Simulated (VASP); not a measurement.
# FeB4 (Pnnm) in VASP: a series of runs

FeB4 is run at these levels: PBEsol+D3(BJ); tasks: single point.

Program: VASP 6.6.1. These are calculated values, not measurements. Logs are shortened: lines on timing, memory, paths and dates and some standing lists are left out, and cuts for length are marked.

### 1 The cell of the first run

Symmetry: Pnnm, No. 58, orthorhombic system. The conventional cell has a = 4.579 Å, b = 5.298 Å, c = 2.999 Å, α = 90.00°, β = 90.00°, γ = 90.00°. Within 2.7 Å of Fe (site symmetry 2/m) lie 12 B at 2.01 to 2.27 Å. Within 2.3 Å of B (site symmetry m) lie 4 B at 1.71 to 1.90 Å and 3 Fe at 2.01 to 2.13 Å. Within 2.3 Å of B (site symmetry m) lie 5 B at 1.71 to 1.99 Å and 3 Fe at 2.10 to 2.27 Å.

### 2 Single point, PBEsol+D3(BJ), collinear spin, ferromagnetic start

Input file INCAR:

```
SYSTEM = FeB4
PREC = Accurate ; ENCUT = 520
EDIFF = 1E-6 ; ISMEAR = 1
SIGMA = 0.15 ; LREAL = .False.
LASPH = .True. ; NELM = 150
ALGO = Normal ; ISIF = 2
LWAVE = .False. ; LCHARG = .True.
ISPIN = 2 ; MAGMOM = 3.5 3.5 0 0 0 0 0 0 0 0
LORBIT = 11 ; LMAXMIX = 4
GGA = PS ; IVDW = 12
LELF = .True. ; LVHAR = .True.
NBANDS = 35
```

Input file KPOINTS:

```
regular mesh
0
Gamma
  6 5 9
  0 0 0
```

Input file POSCAR:

```
FeB4
1.0
    4.5786000000      0.0000000000      0.0000000000
    0.0000000000      5.2981000000      0.0000000000
    0.0000000000      0.0000000000      2.9991000000
Fe B
2 8
Direct
    0.0000000000      0.0000000000      0.0000000000
    0.5000000000      0.5000000000      0.5000000000
    0.2491337583      0.3133121486      0.0000000000
    0.7508662417      0.6866878514      0.0000000000
    0.7491337583      0.1866878514      0.5000000000
    0.2508662417      0.8133121486      0.5000000000
    0.3401624468      0.1276515056      0.5000000000
    0.6598375532      0.8723484944      0.5000000000
    0.8401624468      0.3723484944      0.0000000000
    0.1598375532      0.6276515056      0.0000000000
```

Potentials or basis: VASP PAW PBE potentials, release 64 (Fe, B).

Command:

```sh
$ cat potpaw_PBE.64/Fe/POTCAR potpaw_PBE.64/B/POTCAR > POTCAR
$ mpirun -np 1 vasp_std > vasp.out
```

OUTCAR:

```text
SYSTEM = FeB4
   PREC = Accurate
   ENCUT = 520
   EDIFF = 1E-6
   ISMEAR = 1
   LREAL = .False.
   LASPH = .True.
   NELM = 150
   ISIF = 2
   ISPIN = 2
   LORBIT = 11
   GGA = PS
   IVDW = 12
 IVDW          = 12

 ion  position               nearest neighbor table
   1  0.000  0.000  0.000-   3 2.01   4 2.01   9 2.10  10 2.10   5 2.13   6 2.13   5 2.13   6 2.13
                             7 2.27   8 2.27   7 2.27   8 2.27
   2  0.500  0.500  0.500-   5 2.01   6 2.01   7 2.10   8 2.10   3 2.13   4 2.13   3 2.13   4 2.13
                             9 2.27  10 2.27   9 2.27  10 2.27
   3  0.249  0.313  0.000-  10 1.71   7 1.84   7 1.84   9 1.90   1 2.01   2 2.13   2 2.13
   4  0.751  0.687  0.000-   9 1.71   8 1.84   8 1.84  10 1.90   1 2.01   2 2.13   2 2.13
   5  0.749  0.187  0.500-   8 1.71   9 1.84   9 1.84   7 1.90   2 2.01   1 2.13   1 2.13
   6  0.251  0.813  0.500-   7 1.71  10 1.84  10 1.84   8 1.90   2 2.01   1 2.13   1 2.13
   7  0.340  0.128  0.500-   6 1.71   3 1.84   3 1.84   5 1.90   8 1.99   2 2.10   1 2.27   1 2.27

   8  0.660  0.872  0.500-   5 1.71   4 1.84   4 1.84   6 1.90   7 1.99   2 2.10   1 2.27   1 2.27

   9  0.840  0.372  0.000-   4 1.71   5 1.84   5 1.84   3 1.90  10 1.99   1 2.10   2 2.27   2 2.27

  10  0.160  0.628  0.000-   3 1.71   6 1.84   6 1.84   4 1.90   9 1.99   1 2.10   2 2.27   2 2.27

  LATTYP: Found a simple orthorhombic cell.
 ALAT       =     2.9991000000
 B/A-ratio  =     1.5266579974
 C/A-ratio  =     1.7665633023

  Lattice vectors:

 A1 = (   0.0000000000,   0.0000000000,   2.9991000000)
 A2 = (   4.5786000000,   0.0000000000,   0.0000000000)
 A3 = (   0.0000000000,   5.2981000000,   0.0000000000)

Analysis of symmetry for initial positions (statically):
=====================================================================
 Subroutine PRICEL returns:
 Original cell was already a primitive cell.

 Routine SETGRP: Setting up the symmetry group for a
 simple orthorhombic supercell.

 Subroutine GETGRP returns: Found  8 space group operations
 (whereof  4 operations were pure point group operations)
 out of a pool of  8 trial point group operations.

The static configuration has the point symmetry C_2h.
 The point group associated with its full space group is D_2h.

Analysis of symmetry for dynamics (positions and initial velocities):
=====================================================================
 Subroutine PRICEL returns:
 Original cell was already a primitive cell.

 Routine SETGRP: Setting up the symmetry group for a
 simple orthorhombic supercell.

 Subroutine GETGRP returns: Found  8 space group operations
 (whereof  4 operations were pure point group operations)
 out of a pool of  8 trial point group operations.

The dynamic configuration has the point symmetry C_2h.
 The point group associated with its full space group is D_2h.

Analysis of structural, dynamic, and magnetic symmetry:
=====================================================================
 Subroutine PRICEL returns:
 Original cell was already a primitive cell.

 Routine SETGRP: Setting up the symmetry group for a
 simple orthorhombic supercell.

 Subroutine GETGRP returns: Found  8 space group operations
 (whereof  4 operations were pure point group operations)
 out of a pool of  8 trial point group operations.

The overall configuration has the point symmetry C_2h.
 The point group associated with its full space group is D_2h.

 Subroutine INISYM returns: Found  8 space group operations
 (whereof  4 operations are pure point group operations),
 and found     1 'primitive' translations

----------------------------------------------------------------------------------------

                                     Primitive cell

  volume of cell :      72.7518

  direct lattice vectors                    reciprocal lattice vectors
     4.578600000  0.000000000  0.000000000     0.218407373  0.000000000  0.000000000
     0.000000000  5.298100000  0.000000000     0.000000000  0.188746909  0.000000000
     0.000000000  0.000000000  2.999100000     0.000000000  0.000000000  0.333433363

  length of vectors
     4.578600000  5.298100000  2.999100000     0.218407373  0.188746909  0.333433363

  position of ions in fractional coordinates (direct lattice)
     0.000000000  0.000000000  0.000000000
[... 90 lines left out ...]
   LSORBIT =      F    spin-orbit coupling
   LASPH  =      T    aspherical Exc in radial PAW
   ENCUT  =  520.0 eV  38.22 Ry    6.18 a.u.   8.51  9.85  5.58*2*pi/ulx,y,z
   NELM   =    150;   NELMIN=  2; NELMDL= -5     # of ELM steps
   EDIFF  = 0.1E-05   stopping-criterion for ELM
   LREAL  =      F    real-space projection
   EDIFFG = 0.1E-04   stopping-criterion for IOM
   NSW    =      0    number of steps for IOM
   IBRION =     -1    ionic relax: 0-MD 1-quasi-New 2-CG
   NFREE  =      0    steps in history (QN), initial steepest desc. (CG)
   ISIF   =      2    stress and relaxation
   ISYM   =      2    0-nonsym 1-usesym 2-fastsym
   POTIM  = 0.5000    time-step for ionic-motion
   TEBEG  =    0.0;   TEEND  =   0.0 temperature during run
   PSTRESS=    0.0 pullay stress
   NELECT =      40.0000    total number of electrons
   NUPDOWN=      -1.0000    fix difference up-down
   EMIN   =  10.00;   EMAX   =-10.00  energy-range for DOS
   EFERMI =   0.00;   METHOD = LEGACY
   ISMEAR =     1;   SIGMA  =   0.15  broadening in eV -4-tet -1-fermi 0-gaus
   EFERMI_NEDOS =   21; number of points for ismear=-14 and -15
   IALGO  =     38    algorithm
   IMIX   =      4    mixing-type and parameters
     AMIX     =   0.40;   BMIX     =  1.00
     AMIX_MAG =   1.60;   BMIX_MAG =  1.00
  volume/ion in A,a.u.               =       7.28        49.10
  Fermi-wavevector in a.u.,A,eV,Ry     =   1.341159  2.534423 24.472896  1.798707
  Thomas-Fermi vector in A             =   2.469415
   LORBIT       =     11    0 simple, 1 ext, 2 COOP (PROOUT), +10 PAW based schemes
   GGA     = PS    functional components
   LHFCALC =     F    Hartree Fock is set to
   AEXX    =    0.0000 exact exchange contribution
   IVDW    =    12    specifies the selected vdW correction
   LEPSILON=     F    determine dielectric tensor
   LRPA    =     F    only Hartree local field effects (RPA)
 spin polarized calculation
 Methfessel and Paxton  Order N= 1 SIGMA  =   0.15
  energy-cutoff  :      520.00
  volume of cell :       72.75
 maximum number of plane-waves:      1990
 NGX is ok and might be reduce to    36
   NGX = 17   NGY = 19   NGZ = 11

 number of electron      40.0000013 magnetization       0.0249151

 number of electron      40.0000013 magnetization      -0.0011398

 Free energy of the ion-electron system (eV)
  ---------------------------------------------------
  ext. energy  EPLUGINS =         0.00000000
  ---------------------------------------------------
  free energy    TOTEN  =       -76.32881630 eV

  energy without entropy =      -76.32773820  energy(sigma->0) =      -76.32845693

 E-fermi :   7.8792     XC(G=0): -12.7532

 val. band max:        7.8788367043   @ k =   0.3333   0.0000   0.0000
 cond. band min:       7.8920810564   @ k =   0.0000   0.4000   0.0000
 fundamental gap:      0.0132443521
 Fermi energy:         7.8792014710

 spin component 1

 k-point     1 :       0.0000    0.0000    0.0000
  band No.  band energies     occupation
      1      -7.6544      1.00000
      2      -3.9334      1.00000
      3      -3.5207      1.00000
      4      -1.9847      1.00000
      5      -1.1536      1.00000
      6      -0.2171      1.00000
[... 829 lines left out ...]
     31      15.0154      0.00000
     32      15.0154      0.00000

 [... further k-points ...]

 spin component 2

 k-point     1 :       0.0000    0.0000    0.0000
  band No.  band energies     occupation
      1      -7.6544      1.00000
      2      -3.9335      1.00000
      3      -3.5208      1.00000
      4      -1.9848      1.00000
      5      -1.1537      1.00000
      6      -0.2172      1.00000
[... 829 lines left out ...]
     31      15.0153      0.00000
     32      15.0153      0.00000

 [... further k-points ...]

 [bands above 32 left out]

------------------------ aborting loop because EDIFF is reached ----------------------------------------

 Edisp (eV)   -2.08114

 E8    (eV) :    -1.2143

  FORCE on cell =-STRESS in cart. coord.  units (eV):
  Direction    XX          YY          ZZ          XY          YZ          ZX
  --------------------------------------------------------------------------------------
  -------------------------------------------------------------------------------------
  Total      -7.18520    -6.28780    -4.67655     0.00000     0.00000     0.00000
  in kB    -158.23619  -138.47312  -102.98934     0.00000     0.00000     0.00000
  external pressure =     -133.23 kB  Pullay stress =        0.00 kB

 VOLUME and BASIS-vectors are now :
 -----------------------------------------------------------------------------
  energy-cutoff  :      520.00
  volume of cell :       72.75
      direct lattice vectors                 reciprocal lattice vectors
     4.578600000  0.000000000  0.000000000     0.218407373  0.000000000  0.000000000
     0.000000000  5.298100000  0.000000000     0.000000000  0.188746909  0.000000000
     0.000000000  0.000000000  2.999100000     0.000000000  0.000000000  0.333433363

 POSITION                                       TOTAL-FORCE (eV/Angst)
 -----------------------------------------------------------------------------------
      0.00000      0.00000      0.00000         0.000000      0.000000      0.000000
      2.28930      2.64905      1.49955         0.000000      0.000000      0.000000
      1.14068      1.65996      0.00000         0.007612     -0.000020      0.000000
      3.43792      3.63814      0.00000        -0.007612      0.000020     -0.000000
      3.42998      0.98909      1.49955         0.007612      0.000020      0.000000
      1.14862      4.30901      1.49955        -0.007612     -0.000020     -0.000000
      1.55747      0.67631      1.49955         0.002586     -0.007341      0.000000
      3.02113      4.62179      1.49955        -0.002586      0.007341     -0.000000
      3.84677      1.97274      0.00000         0.002586      0.007341      0.000000
      0.73183      3.32536      0.00000        -0.002586     -0.007341      0.000000
 -----------------------------------------------------------------------------------
    total drift:                               -0.000000      0.000000      0.000000

  FREE ENERGIE OF THE ION-ELECTRON SYSTEM (eV)
  ---------------------------------------------------
  free  energy   TOTEN  =       -78.4099580232 eV

  energy  without entropy=      -78.4088799201  energy(sigma->0) =      -78.40959866

 total charge

# of ion       s       p       d       tot
------------------------------------------
    1        0.491   0.831   6.648   7.971
    2        0.491   0.831   6.648   7.971
    3        0.686   1.255   0.000   1.941
    4        0.686   1.255   0.000   1.941
    5        0.686   1.255   0.000   1.941
    6        0.686   1.255   0.000   1.941
    7        0.659   1.245   0.000   1.904
    8        0.659   1.245   0.000   1.904
    9        0.659   1.245   0.000   1.904
   10        0.659   1.245   0.000   1.904
--------------------------------------------------
tot          6.360  11.662  13.297  31.319

 magnetization (x)

# of ion       s       p       d       tot
------------------------------------------
    1       -0.000  -0.000  -0.000  -0.000
    2       -0.000  -0.000  -0.000  -0.000
    3       -0.000  -0.000   0.000  -0.000
    4       -0.000  -0.000   0.000  -0.000
    5       -0.000  -0.000   0.000  -0.000
    6       -0.000  -0.000   0.000  -0.000
    7        0.000   0.000   0.000   0.000
    8        0.000   0.000   0.000   0.000
    9        0.000   0.000   0.000   0.000
   10        0.000   0.000   0.000   0.000
--------------------------------------------------
tot         -0.000  -0.000  -0.001  -0.001
```

It took 3.7 min on 1 thread of AMD EPYC 9R45 (Zen 5), shared host; peak memory 0.33 GiB.

Results:

```
Free energy                                           : -78.4100 eV
Pressure                                              : -13.3 GPa
Largest force                                         : 0.008 eV/Å
Band gap on the k mesh                                : zero (filled and empty bands overlap)
Net moment                                            : 0.00 μB per cell
Valence electrons inside the program's atomic spheres : Fe 7.97; B 1.94, 1.90 (each value once)
Dispersion energy per atom                            : -0.208 eV
```

Forces in eV/Å, atoms in the order of the input:
```
Fe   0.000  0.000  0.000
Fe   0.000  0.000  0.000
B    0.008  0.000  0.000
B   -0.008  0.000  0.000
B    0.008  0.000  0.000
B   -0.008  0.000  0.000
B    0.003 -0.007  0.000
B   -0.003  0.007  0.000
B    0.003  0.007  0.000
B   -0.003 -0.007  0.000
```

Levels at points of the mesh, in eV from the Fermi level:
Spin up:
```csv
k point,band 16,band 17,band 18,band 19,band 20,band 21,band 22,band 23,band 24,band 25
"(0.00, 0.00, 0.00)",-2.28,-2.02,-1.85,-1.18,0.27,1.08,1.14,2.27,2.66,3.24
"(0.50, 0.00, 0.00)",-3.11,-1.83,-1.83,-0.15,-0.15,0.34,0.34,1.93,1.93,3.47
```
Spin down:
```tsv
k point	band 17	band 18	band 19	band 20	band 21	band 22	band 23	band 24
(0.00, 0.00, 0.00)	-2.02	-1.85	-1.18	0.27	1.08	1.14	2.27	2.66
(0.50, 0.00, 0.00)	-1.83	-1.83	-0.15	-0.15	0.34	0.34	1.93	1.93
```

Caveat: three body term missing; the cell stands under tension; the PAW data sets were made with another functional, which shifts forces and pressure a little.

### 3 Single point, PBEsol+D3(BJ), collinear spin, ferromagnetic start

Input file INCAR:

```
  PREC = Accurate
  ENCUT = 520
  EDIFF = 1E-6
  ISMEAR = 1
  SIGMA = 0.15
  LREAL = F
  LASPH = T
  NELM = 150
  ALGO = Normal
  ISIF = 2
  LWAVE = F
  LCHARG = F
  ISPIN = 2
  MAGMOM = 3.5 3.5 0 0 0 0 0 0 0 0
  LORBIT = 11
  LMAXMIX = 4
  GGA = PS
  IVDW = 12
  NBANDS = 35
```

Input file KPOINTS:

```
Automatic mesh
0
Gamma
  6 5 9
```

Input file POSCAR:

```
FeB4
1.0
    4.5786000000      0.0000000000      0.0000000000
    0.0000000000      5.2981000000      0.0000000000
    0.0000000000      0.0000000000      2.9991000000
Fe B
2 8
Direct
    0.0000000000      0.0000000000      0.0000000000
    0.5000000000      0.5000000000      0.5000000000
    0.2487000000      0.3123000000      0.0000000000
    0.7513000000      0.6877000000      0.0000000000
    0.7487000000      0.1877000000      0.5000000000
    0.2513000000      0.8123000000      0.5000000000
    0.3411000000      0.1263000000      0.5000000000
    0.6589000000      0.8737000000      0.5000000000
    0.8411000000      0.3737000000      0.0000000000
    0.1589000000      0.6263000000      0.0000000000
```

Potentials or basis: VASP PAW PBE potentials, release 64 (Fe, B).

Command:

```sh
$ cat potpaw_PBE.64/Fe/POTCAR potpaw_PBE.64/B/POTCAR > POTCAR
$ mpirun -np 1 vasp_std > vasp.out
```

Wall time 3 min (1 thread of AMD EPYC 9R45 (Zen 5), shared host); peak memory 0.33 GiB.

It converged, with:

| Item | Value |
| --- | --- |
| Free energy | -78.4082 eV |
| Pressure | -13.3 GPa |
| Largest force | 0.077 eV/Å |
| Band gap on the k mesh | zero (filled and empty bands overlap) |
| Net moment | 0.00 μB per cell |
| Valence electrons inside the program's atomic spheres | Fe 7.97; B 1.94, 1.91 (each value once) |
| Dispersion energy per atom | -0.208 eV |

Forces in eV/Å, atoms in the order of the input:
```
Fe   0.000  0.000  0.000
Fe   0.000  0.000  0.000
B    0.068  0.029  0.000
B   -0.068 -0.029  0.000
B    0.068 -0.029  0.000
B   -0.068  0.029  0.000
B   -0.036  0.068  0.000
B    0.036 -0.068  0.000
B   -0.036 -0.068  0.000
B    0.036  0.068  0.000
```

Stress tensor (GPa, compression positive):
```
-15.73   0.00   0.00
  0.00 -13.33   0.00
  0.00   0.00 -10.80
```

Levels at points of the mesh, in eV from the Fermi level:
Spin up:
```
           k point  band 17  band 18  band 19  band 20  band 21  band 22  band 23  band 24
(0.00, 0.00, 0.00)    -2.01    -1.83    -1.18     0.27     1.09     1.16     2.29     2.69
(0.50, 0.00, 0.00)    -1.83    -1.83    -0.13    -0.13     0.32     0.32     1.96     1.96
```
Spin down:
| k point | band 16 | band 17 | band 18 | band 19 | band 20 | band 21 | band 22 | band 23 | band 24 | band 25 |
| --- | --- | --- | --- | --- | --- | --- | --- | --- | --- | --- |
| (0.00, 0.00, 0.00) | -2.26 | -2.01 | -1.83 | -1.18 | 0.27 | 1.09 | 1.15 | 2.29 | 2.69 | 3.25 |
| (0.50, 0.00, 0.00) | -3.09 | -1.83 | -1.83 | -0.13 | -0.13 | 0.32 | 0.32 | 1.95 | 1.95 | 3.53 |

Caveat: three body term missing; the cell stands under tension; the PAW data sets were made with another functional, which shifts forces and pressure a little.
